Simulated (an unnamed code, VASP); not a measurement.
# Cross-check of Li2O (Fm-3m) between VASP and the unnamed code

One calculation is typed for both programs; each brings its own data sets. How far apart do they land? The cell is taken from a series of runs on this material, whose earlier steps may have relaxed, scaled, displaced or heated it; both programs get it as it stands.

Method: plane waves, with VASP 6.6.1 beside it; HSE06, in the unnamed code.

## (1) Set-up

The structure is cubic, space group Fm-3m (No. 225). Conventional cell: a = 4.580 Å, b = 4.580 Å, c = 4.580 Å, α = 90.00°, β = 90.00°, γ = 90.00°. Nearest to Li lie 4 O at 1.98 Å. Nearest to O lie 8 Li at 1.98 Å. Farther neighbours and most contacts between anions are not listed.

## (2) VASP: single point, HSE06

With cell and atoms fixed, the geometry can't cause a difference; cores, projectors, grids and the points listed under the comparison can.

Lines of VASP's logs that name or quote its potential files are left out.

The run reads the wave functions of an earlier VASP run, which isn't shown here.

File INCAR:

```
SYSTEM = Li2O
PREC = Accurate
ENCUT = 650
EDIFF = 1E-06
NELM = 100
ISMEAR = 0
SIGMA = 0.01
LREAL = .FALSE.
ALGO = Normal
LHFCALC = .TRUE.
AEXX = 0.25
GGA = PE
HFSCREEN = 0.208
LASPH = .TRUE.
NBANDS = 12
PRECFOCK = Fast
LORBIT = 11
LWAVE = .FALSE.
LCHARG = .FALSE.
KPAR = 2
NCORE = 2
ISIF = 2
```

File POSCAR:

```
Li2O
1.0
    0.0000000000      2.2899835433      2.2899835433
    2.2899835433      0.0000000000      2.2899835433
    2.2899835433      2.2899835433      0.0000000000
Li O
2 1
Direct
    0.7500000000      0.7500000000      0.7500000000
    0.2500000000      0.2500000000      0.2500000000
    0.0000000000      0.0000000000      0.0000000000
```

File KPOINTS:

```
Automatic mesh
0
Gamma
3 3 3
0 0 0
```

The projector-augmented-wave data sets are Li_sv and O (PBE family, release 64).

Command:

```console
> mpirun -np 4 vasp_std
```

Numbers of over 12 decimals in the logs are rounded to 6 here.

Output:

```text
[banner, memory and clock lines left out]
running    4 mpi-ranks, on    1 nodes
 distrk:  each k-point on    2 cores,    2 groups
 distr:  one band on    2 cores,    1 groups

 POSCAR found type information on POSCAR LiO
 POSCAR found :  2 types and       3 ions
 LDA part: xc-table for (Slater+PW92), standard interpolation
 found WAVECAR, reading the header
 POSCAR, INCAR and KPOINTS ok, starting setup
 FFT: planning ... GRIDC
 FFT: planning ... GRID_SOFT
 FFT: planning ... GRID
 reading WAVECAR
 the WAVECAR file was read successfully
 initial charge from wavefunction
 entering main loop
       N       E                     dE             d eps       ncg     rms          rms(c)
DAV:   1    -0.166996758258E+02   -0.16700E+02   -0.40403E-01    96   0.616E+00    0.321E-01
DAV:   2    -0.167007416845E+02   -0.10659E-02   -0.67802E-03   116   0.816E-01    0.220E-01
DAV:   3    -0.167000849582E+02    0.65673E-03   -0.73709E-04   112   0.191E-01    0.146E-01
DAV:   4    -0.166998798244E+02    0.20513E-03   -0.84269E-05   104   0.958E-02    0.868E-02
DAV:   5    -0.166998106623E+02    0.69162E-04   -0.44981E-05   104   0.731E-02    0.476E-02
DAV:   6    -0.166997922111E+02    0.18451E-04   -0.11329E-05   112   0.377E-02    0.273E-02
DAV:   7    -0.166997874845E+02    0.47266E-05   -0.39295E-06   112   0.201E-02    0.165E-02
DAV:   8    -0.166997867948E+02    0.68968E-06   -0.16370E-06    92   0.129E-02
   1 F= -.16699787E+02 E0= -.16699787E+02  d E =-.138457E-44
```

From OUTCAR (step 2):

```text
ion  position               nearest neighbor table
   1  0.750  0.750  0.750-   3 1.98   3 1.98   3 1.98   3 1.98   2 2.29   2 2.29   2 2.29   2 2.29
                             2 2.29   2 2.29
   2  0.250  0.250  0.250-   3 1.98   3 1.98   3 1.98   3 1.98   1 2.29   1 2.29   1 2.29   1 2.29
                             1 2.29   1 2.29
   3  0.000  0.000  0.000-   1 1.98   1 1.98   1 1.98   1 1.98   2 1.98   2 1.98   2 1.98   2 1.98

  LATTYP: Found a face centered cubic cell.
 ALAT       =     4.5799670866

 Subroutine GETGRP returns: Found 48 space group operations
 (whereof 48 operations were pure point group operations)

The static configuration has the point symmetry O_h .

 Found      4 irreducible k-points:

   k-points           NKPTS =      4   k-points in BZ     NKDIM =     27   number of bands    NBANDS=     12

   dimension x,y,z NGX =    28 NGY =   28 NGZ =   28
   dimension x,y,z NGXF=    56 NGYF=   56 NGZF=   56

   ENCUT  =  650.0 eV  47.77 Ry    6.91 a.u.   6.73  6.73  6.73*2*pi/ulx,y,z

   NELECT =      12.0000    total number of electrons

 k-points in reciprocal lattice and weights: Automatic mesh
   0.00000000  0.00000000  0.00000000       0.037
   0.33333333  0.00000000  0.00000000       0.296
   0.33333333  0.33333333  0.00000000       0.222
  -0.33333333  0.33333333  0.00000000       0.444

  exchange ACFDT corr.  =         0.00000000  see jH, gK, PRB 81, 115126

 average (electrostatic) potential at core
       1 -54.7729       2 -54.7729       3 -64.6656

 E-fermi :   0.3542

 k-point     1 :       0.0000    0.0000    0.0000
  band No.  band energies     occupation
    ...
      2     -44.8421      2.00000
      3     -16.6972      2.00000
      4       0.2562      2.00000
      5       0.2562      2.00000
      6       0.2563      2.00000
      7       7.3953      0.00000
      8      14.2284      0.00000
      9      14.2284      0.00000
     10      14.2285      0.00000
     11      21.4935      0.00000
    ...

 k-point     2 :       0.3333    0.0000    0.0000
  band No.  band energies     occupation
    ...
      2     -44.9202      2.00000
      3     -16.5070      2.00000
      4      -2.1056      2.00000
      5      -0.1191      2.00000
      6      -0.1191      2.00000
      7       9.7932      0.00000
      8      13.6896      0.00000
      9      14.6035      0.00000
     10      14.6035      0.00000
     11      19.6139      0.00000
    ...

 k-point     3 :       0.3333    0.3333    0.0000
  band No.  band energies     occupation
    ...
      2     -44.9161      2.00000
      3     -16.4613      2.00000
      4      -1.2507      2.00000
      5      -0.9076      2.00000
      6      -0.9076      2.00000
      7       7.7242      0.00000
      8      15.5530      0.00000
      9      15.5530      0.00000
     10      16.5825      0.00000
     11      16.9951      0.00000
    ...

  Total       -0.1958066     -0.1958066     -0.1958066     -0.0000000      0.0000000      0.0000000
  in kB      -13.0620319    -13.0620319    -13.0620319     -0.0000000      0.0000000      0.0000000
  external PRESSURE =     -13.0620319 kB  Pullay stress =       0.0000000 kB

  energy-cutoff  :      650.00
  volume of cell :       24.02
      direct lattice vectors                 reciprocal lattice vectors
     0.000000000  2.289983543  2.289983543    -0.218342180  0.218342180  0.218342180
     2.289983543  0.000000000  2.289983543     0.218342180 -0.218342180  0.218342180
     2.289983543  2.289983543  0.000000000     0.218342180  0.218342180 -0.218342180

 POSITION                                       TOTAL-FORCE (eV/Angst)
 -----------------------------------------------------------------------------------
      3.43498      3.43498      3.43498        -0.000000     -0.000000     -0.000000
      1.14499      1.14499      1.14499         0.000000      0.000000      0.000000
      0.00000      0.00000      0.00000        -0.000000      0.000000      0.000000
 -----------------------------------------------------------------------------------
    total drift:                               -0.000000     -0.000000      0.000000

  FREE ENERGIE OF THE ION-ELECTRON SYSTEM (eV)
  ---------------------------------------------------
  free  energy   TOTEN  =       -16.6997867948 eV

  energy  without entropy=      -16.6997867948  energy(sigma->0) =      -16.69978679

 total charge
# of ion       s       p       d       tot
------------------------------------------
    1        2.035   0.096   0.000   2.131
    2        2.035   0.096   0.000   2.131
    3        1.535   3.542   0.000   5.077
--------------------------------------------------
tot          5.605   3.734   0.000   9.339

[... 1 further part left out ...]
```

The run ends at a pressure of -1.31 GPa.

## (3) the unnamed code: single point, HSE06

The unnamed code runs on its default PAW (the set named soft_2) files.

The same cell, functional and mesh now go to the unnamed code.

File input.yaml:

```yaml
crystal:
  lattice:
    - [0.0, 2.289983543333, 2.289983543333]
    - [2.289983543333, 0.0, 2.289983543333]
    - [2.289983543333, 2.289983543333, 0.0]
  atoms:
    - { symbol: Li, position: [0.75, 0.75, 0.75] }
    - { symbol: Li, position: [0.25, 0.25, 0.25] }
    - { symbol: O, position: [0.0, 0.0, 0.0] }
basis:
  ecutwfc: 420.0
  ecutrho_ratio: 4
  xc_grid: 2
  fft_grid_basis: typed
  precision: f64
kpoints:
  mp_grid: { grid: [3, 3, 3] }
  band_path: { path: [VBM, CBM], npoints: 1 }
hamiltonian:
  xc: hse06
  pseudopotentials: { kind: paw }
scf:
  max_iter: 60
  occupations: { method: fixed }
output:
  forces: true
checkpoint:
  write: "../host.hyb.run"
  compress: false
  write_wavefunctions: true
  write_every: 100000
```

Command:

```console
> dft run input.yaml --threads 8 --pin off --max-ram 17899MiB --backend cpu --events-out ev --progress --plain --runs-dir out
```

Output:

```text
exact exchange: scf.exx.singularity resolves to wigner_seitz, which cuts the screened interaction at the faces of the exchange supercell's Wigner-Seitz cell, so that each pair interacts once, at the shortest of its separations (the periodic images that this leaves out come, for a point-like exchange hole, to about 0.019 eV on a filled level). The cut falls within the interaction's reach, and what an exchange supercel [...]
Engine: dft, aarch64-unknown-linux-gnu
Pseudopotentials: kind: paw
Pseudopotential: Li, paw, valence charge 3, recommended cutoff 420 eV (normal), Li.paw
Pseudopotential: O, paw, valence charge 6, recommended cutoff 420 eV (normal), O.paw
Functional definition: HSE06
  parameter a = 0.25
  parameter omega = 0.11/bohr
  exchange = pbe_x - a*pbe_x_sr(omega) + a*exact_x_sr(omega)
  correlation = pbe_c
davidson cushion auto → on  (no smearing: the cushion is to keep the highest requested band from converging to the state above it; pin scf.eigensolver.cushion to override)
Crystal: 3 atoms, lattice volume = 24.017 Å³
Basis set: ecut = 420 eV, 459 PW (Γ), exchange–correlation on 48×48×48 points (8 copies of the dense FFT grid, shifted against one another)
Bands: 10, of which v1, the nominal top of the filled ones, is band 6 counted from 1 (5 counted from 0)
Symmetry: 48 space group operations
Space group: Fm-3m (ITA 225), of the structure as read, at distance tolerance 2.9e-5 Å
k-points: 4 of 27
Non-local potential: Li, projectors of the file, l = 0: 3, l = 1: 2, l = 2: 1
Non-local potential: O, projectors of the file, l = 0: 2, l = 1: 2, l = 2: 1
PAW form: soft (Blöchl's): semilocal exchange-correlation on the pseudo side does not see the compensation charge
PAW frozen core: O, regenerated for the run's functional, and the local potential with it (the file was generated under x = pbe(κ = 0.804, μ = 0.219515), c = pbe(β = 0.066725))
PAW one-centre angular grid: Li, 110 points (default); XC on 96 Gauss nodes
PAW one-centre angular grid: O, 110 points (default); XC on 96 Gauss nodes
Initial density: superposition of atomic densities (neutral atoms: chi_scale 0, normalization atom), corrected by the library's trained network
Initial wavefunctions: pseudopotential atomic-orbital guess
Functional: x = pbe(κ = 0.804, μ = 0.219515), c = pbe(β = 0.066725), warm-up for x = pbe(κ = 0.804, μ = 0.219515) + 0.25 (exact − pbe) at short range (hse, ω = 0.207870 Å⁻¹), c = pbe(β = 0.066725); HSE06 as pw.x's `hse` composes it (authors' and Libxc's form: `xc: wpbeh`)
SCF iter   1: F=—  HF=-979.832347 eV  |F-HF|=—  |Δ(HF+E_count)|=         —  Δρ=9.05e-4  dr2=1.73e-4  ethr=1.77e-3  ⟨swp⟩=2.0  Hψ=300  notcnv=0
preconditioner: auto → none  [insulator: Δε(μ)=5.449 eV  Ē_g=16.129 eV  n_scr=8 (ndim 8)  ℏωp=21.4 eV  f_vac=0.000]
SCF iter   2: F=-979.832383 eV  HF=-979.832405 eV  |F-HF|=2.23e-5  |Δ(HF+E_count)|=   5.84e-5  Δρ=6.82e-4  dr2=6.31e-5  ethr=1.44e-6  ⟨swp⟩=3.5  Hψ=125  notcnv=0
SCF 1 stopped early in 2 iterations: F = -979.832383 eV  dr2 = 6.31e-5
  greatest PAW one-centre occupation: 1.000 electrons in one spin orbital (limit 2), on the Li atom at site 1 (counted from 0), in its partial waves of l = 0
Initial density: handed on by an earlier stage of this run
Initial wavefunctions: those handed on with the density
Functional: x = pbe(κ = 0.804, μ = 0.219515) + 0.25 (exact − pbe) at short range (hse, ω = 0.207870 Å⁻¹), c = pbe(β = 0.066725); HSE06 as pw.x's `hse` composes it (authors' and Libxc's form: `xc: wpbeh`)
Exchange kernel: α = 0.2500, screened, ω = 0.2079 Å⁻¹, Wigner–Seitz truncation, v(0) = 841.0696 eV·Å³, q-mesh 3×3×3, nearest image of the exchange supercell L = 9.72 Å, pair-density grid 15×15×15, without the augmentation charges, whose exchange is taken in its separable form by FFT convolution over the k-point mesh (sized by the pseudopotential files, 18×18×18 at the most), smooth part of the exact exchange by density-matrix convolution
Frozen-core exchange: fock
SCF iter   1: F=—  HF=-979.806427 eV  |F-HF|=—  |Δ(HF+E_count)|=         —  Δρ=6.36e-3  dr2=8.61e-3  ethr=5.26e-6  ⟨swp⟩=4.8  Hψ=182  notcnv=0
preconditioner: auto → none  [insulator: Δε(μ)=7.139 eV  Ē_g=18.526 eV  n_scr=8 (ndim 8)  ℏωp=21.4 eV  f_vac=0.000]
SCF iter   2: F=—  HF=-979.804165 eV  |F-HF|=—  |Δ(HF+E_count)|=   2.26e-3  Δρ=4.13e-3  dr2=1.71e-3  ethr=5.26e-6  ⟨swp⟩=3.0  Hψ=128  notcnv=0
SCF iter   3: F=—  HF=-979.806833 eV  |F-HF|=—  |Δ(HF+E_count)|=   2.67e-3  Δρ=1.68e-3  dr2=8.61e-4  ethr=5.26e-6  ⟨swp⟩=3.0  Hψ=104  notcnv=0
iter 4 solved again at ethr=9.26e-8 eV; its pass at ethr=5.26e-6 eV (dr2=1.11e-5 eV) is discarded
SCF iter   4: F=—  HF=-979.806601 eV  |F-HF|=—  |Δ(HF+E_count)|=   2.33e-4  Δρ=1.84e-4  dr2=2.32e-5  ethr=9.26e-8  ⟨swp⟩=2.8  Hψ=198  notcnv=0
SCF iter   5: F=—  HF=-979.806651 eV  |F-HF|=—  |Δ(HF+E_count)|=   4.98e-5  Δρ=2.90e-4  dr2=1.95e-5  ethr=9.21e-8  ⟨swp⟩=2.2  Hψ=98  notcnv=0
SCF iter   6: F=-979.806640 eV  HF=-979.806646 eV  |F-HF|=5.57e-6  |Δ(HF+E_count)|=   4.94e-6  Δρ=4.46e-5  dr2=1.71e-6  ethr=9.21e-8  ⟨swp⟩=3.0  Hψ=107  notcnv=0
SCF 2 stopped early in 6 iterations: F = -979.806640 eV  dr2 = 1.71e-6
hybrid outer 1: dexx = +3.346e-3 eV, tail = 5.02e-6 eV
Exchange kernel: α = 0.2500, screened, ω = 0.2079 Å⁻¹, Wigner–Seitz truncation, v(0) = 841.0696 eV·Å³, q-mesh 3×3×3, nearest image of the exchange supercell L = 9.72 Å, pair-density grid 15×15×15, without the augmentation charges, whose exchange is taken in its separable form by FFT convolution over the k-point mesh (sized by the pseudopotential files, 18×18×18 at the most), smooth part of the exact exchange by density-matrix convolution
Frozen-core exchange: fock
SCF iter   1: F=—  HF=-979.806681 eV  |F-HF|=—  |Δ(HF+E_count)|=         —  Δρ=1.39e-5  dr2=1.21e-8  ethr=2.09e-7  ⟨swp⟩=2.2  Hψ=99  notcnv=0
preconditioner: auto → none  [insulator: Δε(μ)=7.131 eV  Ē_g=18.494 eV  n_scr=8 (ndim 8)  ℏωp=21.4 eV  f_vac=0.001]
SCF iter   2: F=-979.806682 eV  HF=-979.806682 eV  |F-HF|=4.10e-9  |Δ(HF+E_count)|=   1.63e-7  Δρ=7.82e-6  dr2=7.48e-9  ethr=7.85e-11  ⟨swp⟩=4.0  Hψ=166  notcnv=0
SCF 3 converged in 2 iterations: F = -979.806682 eV  dr2 = 7.48e-9
  Residual-converged pass: ⟨swp⟩=2.0  Hψ=71  notcnv=0  max |occ|·‖R‖ = 5.8e-6 eV (tolerance 6.7e-6 eV)  dr2=7.44e-9  dr2_onsite=1.31e-9  max |Δocc| = 0.0e0
hybrid outer 2: dexx = +2.907e-8 eV, tail = 1.84e-8 eV, Δε = 1.30e-3 eV (about 1.01e-4 eV left of the loop's levels)
NSCF: frozen V_eff on 16 k-points
NSCF: frozen V_eff on 16 k-points
[...]
hybrid SCF converged: 2 outer / 8 inner (+2 warm-up), last move |dexx| = 2.91e-8 eV, tail = 1.84e-8 eV
Stability not checked: this state was not tested for a lower state beside it, because the functional holds exact exchange (a hybrid, or Hartree-Fock), whose exchange loop this test does not read (fock_operator; see scf.lower_state_search)
Free energy (F): -979.806682 eV
Frozen-core exchange: fock
Harris-Foulkes:  -979.806682 eV  (|F-HF|=4.10e-9)
Internal energy: -979.806682 eV  (E = F + TS)
E sigma→0 (E₀):  -979.806682 eV
Fermi energy:    1.901775 eV
--- Per-component energies (eV) ---
  E_band       = -199.498281
  E_kinetic    = 224.479091
  E_local      = -562.909788  (includes V_loc(G=0)·N_el)
  E_nonlocal   = -19.162182
  E_hartree    = 186.856409
  E_xc         = -78.915115
  E_vxc        = -100.088879  (∫ρ·V_xc dr)
  E_exx        = -42.744804  (= α·E_x^exact, valence–valence)
  E_paw        = -176.576894  (= ΣΔE_a)
  E_vpaw       = -30.041476  (= ΣTr[D̂ρ^β])
  E_aug_tail   = 0.002558  (compensation charges beyond the density's cutoff)
  E_ewald      = -510.809296
  E_core_change = -0.026660  (= ΣΔE_core)
  E_smearing   = -0.000000  (= −TS)
  E_closure    = -0.000000  (closes the sum)
  Σ components = -979.806682   (vs F -979.806682, Δ=0.00e0)
--- Forces (eV/Å), atoms counted from 1 ---
  atom   1  Li    -0.00000000     0.00000000     0.00000000
  atom   2  Li    -0.00000000     0.00000000     0.00000000
  atom   3  O     -0.00000000    -0.00000000     0.00000000
  max |Σ_I F_I| component: 3.70e-17 eV/Å
--- Band table (eV) ---
  k-point 0: bands = ["-43.5368", "-43.1777", "-15.0450", "1.9018", "1.9018", "1.9018", "9.0327", "15.9008"]
  k-point 1: bands = ["-43.4349", "-43.2557", "-14.8624", "-0.4618", "1.5242", "1.5242", "11.4319", "15.3358"]
  k-point 2: bands = ["-43.4299", "-43.2516", "-14.8190", "0.3966", "0.7334", "0.7334", "9.3668", "17.2231"]
  k-point 3: bands = ["-43.3370", "-43.3366", "-14.7464", "-0.4778", "0.3314", "0.9309", "11.0629", "14.9165"]
  guard bands above this table: 2 of the run's 10 bands. The solve was not asked for them (output.publish_guard_bands: true or output.eigenvalues: true publishes all)
```

It took 11 s on 8 threads of Arm Neoverse V2, shared host; peak memory 0.38 GiB.

## (4) Differences

Known differences besides the potentials themselves: exact exchange at q = 0 is treated differently, which shows on coarse meshes; VASP keeps PBE cores, the unnamed code makes them for the functional; fixed occupations in the unnamed code, narrow Gaussian smearing in VASP; the cutoff is 420 eV in the unnamed code and 650 eV in VASP; VASP takes a coarser grid for exact exchange (PRECFOCK = Fast). Total energies have different zeros and are not compared.

The two programs side by side:

| quantity | unnamed code | VASP | difference |
| --- | --- | --- | --- |
| gap on the k mesh (eV) | 7.131 | 7.139 | -0.008 |

A gap on the mesh is an upper bound, since the band edges may lie between its points.

## (5) Outcome

```yaml
difference_in_gap_on_the_k_mesh_single_point_hse06: -0.0081 eV
```

In words: The difference in gap on the k mesh is -0.0081 eV (single point, HSE06), within the 0.08 eV picked in this series as the mark of a large difference. Such differences can come from data sets, numerical settings and the points named under the comparisons, not from the functional's error against experiment.

[Lines on the potential files, build, host, timing and source positions are cut from VASP's logs without a mark.]

[Logs are printed without paths, hosts, clocks, repeated set-up lines and the standing remarks that a program may print on its own settings, such as how far it seeks lower states.]

[Hosts, paths, dates, database ids (printed as entryN), source tags and the programs' standing remarks are cut or masked in the printed files.]

[VASP runs that did not converge can be left out without a line of their own.]
